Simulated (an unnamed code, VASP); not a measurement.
# Cross-check of GaP between VASP and the unnamed code, part 2 of 2

Aim: how closely do two programs agree when they are given the same cell, functional and k mesh? The cell is taken from a series of VASP runs on this material, whose earlier steps may have relaxed, scaled or displaced it; both programs get it as it stands.

VASP 6.6.1 and the unnamed code.

So far: Set-up; VASP: zone-centre phonons, LDA; the unnamed code: zone-centre phonons, LDA; Side by side.

## 5. The unnamed code: relaxation of cell and atoms, r2SCAN with rVV10

Level of this step: the unnamed code beside VASP: Kohn-Sham DFT, plane waves, r2SCAN with rVV10 (unnamed code).

The relaxed volume is the usual yardstick between codes: its relative difference is about their pressure difference at one cell divided by the bulk modulus. The cell compared in this pair holds 40.48 Å³, against 39.20 Å³ for the pair before.

The cell is taken from a series of VASP runs on this material, whose earlier steps may have relaxed, scaled or displaced it; both programs get it as it stands.

Input file input.yaml:

```yaml
crystal:
  lattice:
    - [0.0, 2.72525, 2.72525]
    - [2.72525, 0.0, 2.72525]
    - [2.72525, 2.72525, 0.0]
  atoms:
    - { symbol: Ga, position: [0.0, 0.0, 0.0] }
    - { symbol: P, position: [0.75, 0.75, 0.75] }
hamiltonian:
  xc: r2scan
  pseudopotentials: { kind: paw }
  dispersion: rvv10
kpoints:
  mp_grid: { grid: [10, 10, 10] }
scf:
  occupations: { method: gaussian, width: 0.03 }
relax:
  f_tol: 0.01
  max_steps: 60
  cell: { stress_tol: 0.05 }
output:
  forces: true
  stress: true
```

The run is started by

```sh
$ dft run input.yaml --threads 4 --pin off --max-ram 9216MiB --backend cpu --events-out ev --progress --plain --runs-dir out
```

Numbers of over 12 decimals in the logs are rounded to 6 here.

What it wrote:

```text
[...]
Crystal: 2 atoms, lattice volume = 40.481 Å³
Basis set: ecut = 500 eV, 965 PW (Γ), exchange–correlation on 128×128×128 points (64 copies of the dense FFT grid, shifted against one another)
Bands: 13, of which v1, the nominal top of the filled ones, is band 9 counted from 1 (8 counted from 0)
Symmetry: 24 space group operations
[...]
P = ⅓ Tr σ = 0.0009 GPa (0.009 kbar)
--- Relaxed structure (3 steps of the walk, 3 accepted, 1 SCFs on fresh bases) ---
  F+E_penalty+E_count = -4548.80139760 eV   max|allowed force component| = 4.742e-17 eV/Å   (the final SCF, on the basis selected at the relaxed cell)
  cell:  # Å, volume = 40.1598 Å³
    - [0, 2.718028, 2.718028]
    - [2.718028, 0, 2.718028]
    - [2.718028, 2.718028, 0]
  atoms:
    - { symbol: Ga, position: [0, 0, 0] }
    - { symbol: P, position: [0.750000, 0.750000, 0.750000] }
[key lines of the parts left out:]
SCF converged after 5 iterations
Free energy (F): -4548.801398 eV
Fermi energy:    7.892045 eV
```

Wall time 7.8 s (4 threads of Arm Neoverse V1, shared host); peak memory 0.51 GiB; 28 s of CPU time.

## 6. VASP: relaxation of cell and atoms, r2SCAN with rVV10

The same cell, functional, mesh and smearing now go to VASP, with its own data sets and cutoff.

Input file INCAR:

```
SYSTEM = GaP
PREC = Accurate
ENCUT = 450
EDIFF = 1E-07
NELM = 100
ISMEAR = 0
SIGMA = 0.03
LREAL = .FALSE.
ALGO = Normal
METAGGA = R2SCAN
LUSE_VDW = .TRUE.
IVDW_NL = 2
BPARAM = 11.95
CPARAM = 0.0093
LASPH = .TRUE.
NBANDS = 15
LORBIT = 11
LWAVE = .FALSE.
LCHARG = .FALSE.
KPAR = 4
IBRION = 2
NSW = 50
ISIF = 3
EDIFFG = -0.002
```

Input file POSCAR:

```
GaP
1.0
    0.0000000000      2.7252500000      2.7252500000
    2.7252500000      0.0000000000      2.7252500000
    2.7252500000      2.7252500000      0.0000000000
Ga P
1 1
Direct
    0.0000000000      0.0000000000      0.0000000000
    0.7500000000      0.7500000000      0.7500000000
```

Input file KPOINTS:

```
Automatic mesh
0
Gamma
10 10 10
0 0 0
```

Potentials, in the order of the species: Ga_d and P (PBE family, release 64).

The run is started by

```sh
$ mpirun -np 4 vasp_std
```

What it wrote:

```text
[banner, memory and clock lines left out]
running    4 mpi-ranks, on    1 nodes
[...]
|                                                                             |
|               ----> ADVICE to this user running VASP <----                  |
|                                                                             |
|     You have switched on vdW-DFT.                                           |
|     This routine was written and supplied by Jiri Klimes. We recommend      |
|     that you carefully read and cite the following publications:            |
|       J. Klimes, D.R. Bowler, A. Michelides                                 |
|          J. Phys.: Cond Matt. 22 022201 (2010)                              |
|       J. Klimes, D.R. Bowler, A. Michelides                                 |
|          Phys. Rev. B. 83, 195131 (2011)                                    |
|     and references therein.                                                 |
|                                                                             |

[...]
DAV:   5    -0.209503474432E+02   -0.23695E-06   -0.29622E-08   873   0.213E-03    0.672E-04
Total rVV10 correction in eV:      0.5119307    20.1367721
Total rVV10 correction in eV:      0.5119307    20.1367721
Total rVV10 correction in eV:      0.5119307    20.1367721
Total rVV10 correction in eV:      0.5119307    20.1367721
DAV:   6    -0.209503477634E+02   -0.32021E-06   -0.17116E-08   712   0.189E-03    0.228E-04
Total rVV10 correction in eV:      0.5119312    20.1367721
Total rVV10 correction in eV:      0.5119312    20.1367721
Total rVV10 correction in eV:      0.5119312    20.1367721
Total rVV10 correction in eV:      0.5119312    20.1367721
DAV:   7    -0.209503477422E+02    0.21252E-07   -0.29123E-09   705   0.554E-04
Total rVV10 correction in eV:      0.5119310    20.1367721
Total rVV10 correction in eV:      0.5119310    20.1367721
Total rVV10 correction in eV:      0.5119310    20.1367721
Total rVV10 correction in eV:      0.5119310    20.1367721
Total rVV10 correction in eV:      0.5119314    20.1367721
Total rVV10 correction in eV:      0.5119314    20.1367721
Total rVV10 correction in eV:      0.5119314    20.1367721
Total rVV10 correction in eV:      0.5119314    20.1367721
   4 F= -.20950348E+02 E0= -.20950348E+02  d E =-.107147E-02
[...]
reached required accuracy - stopping structural energy minimisation
```

Parts of OUTCAR (step 6):

```text
  Total       -0.0010787     -0.0010787     -0.0010787     -0.0000000      0.0000000     -0.0000000
  in kB       -0.0430979     -0.0430979     -0.0430979     -0.0000000      0.0000000     -0.0000000
  external PRESSURE =      -0.0430979 kB  Pullay stress =       0.0000000 kB

 POSITION                                       TOTAL-FORCE (eV/Angst)
 -----------------------------------------------------------------------------------
      0.00000      0.00000      0.00000         0.000000     -0.000000      0.000000
      4.07511      4.07511      4.07511        -0.000000      0.000000     -0.000000
 -----------------------------------------------------------------------------------
    total drift:                                0.000002      0.000002      0.000002

  FREE ENERGIE OF THE ION-ELECTRON SYSTEM (eV)
  ---------------------------------------------------
  free  energy   TOTEN  =       -20.9503477422 eV

  energy  without entropy=      -20.9503477422  energy(sigma->0) =      -20.95034774

 reached required accuracy - stopping structural energy minimisation

[... 1 part as in an earlier step ...]

[... 2 further parts left out ...]
[key lines of the parts left out:]
E-fermi :   4.7090
```

## 7. Side by side

What differs besides the data sets and the points named for the pairs above, as far as they apply: VASP keeps PBE cores, the unnamed code makes them for the functional; both relaxations stop at a tolerance, which leaves soft axes loose, and VASP keeps its plane-wave basis; the cutoff is 500 eV in the unnamed code and 450 eV in VASP; the unnamed code adds a Pulay correction to the stress that steers its cell, VASP none. Total energies have different zeros and are not compared.

Compared:

```
                                         quantity  unnamed  VASP  difference
                                      volume (Å³)   40.16  40.10     +0.14 %
edge a after relaxation, in the typed setting (Å)   3.844  3.842     +0.05 %
```

The walks stopped with 0.00 GPa left in the unnamed code and 0.00 GPa in VASP; each walk ends within a tolerance, so the volume difference is uncertain by about these residues over the bulk modulus, most in soft cells.

## 8. Results

```json
{"r.m.s. difference of the optical zone-centre modes, each program's sorted by frequency (zone-centre phonons, LDA)": "0.057 cm⁻¹", "difference in volume (relaxation of cell and atoms, r2SCAN with rVV10)": "0.14 %"}
```

What this shows: The difference in volume is 0.14 % (relaxation of cell and atoms, r2SCAN with rVV10), within the 1.2 % picked in this series as the mark of a large difference, as far as the stopping tolerances let one tell. How closely two codes agree says nothing of how well the functional describes the real material.

[Lines on the potential files, build, host, timing and source positions are cut from VASP's logs without a mark.]

[Logs are printed without paths, hosts, clocks, repeated set-up lines and the standing remarks that a program may print on its own settings, such as how far it seeks lower states.]

[Hosts, paths, dates, database ids (printed as entryN), source tags and the programs' standing remarks are cut or masked in the printed files.]
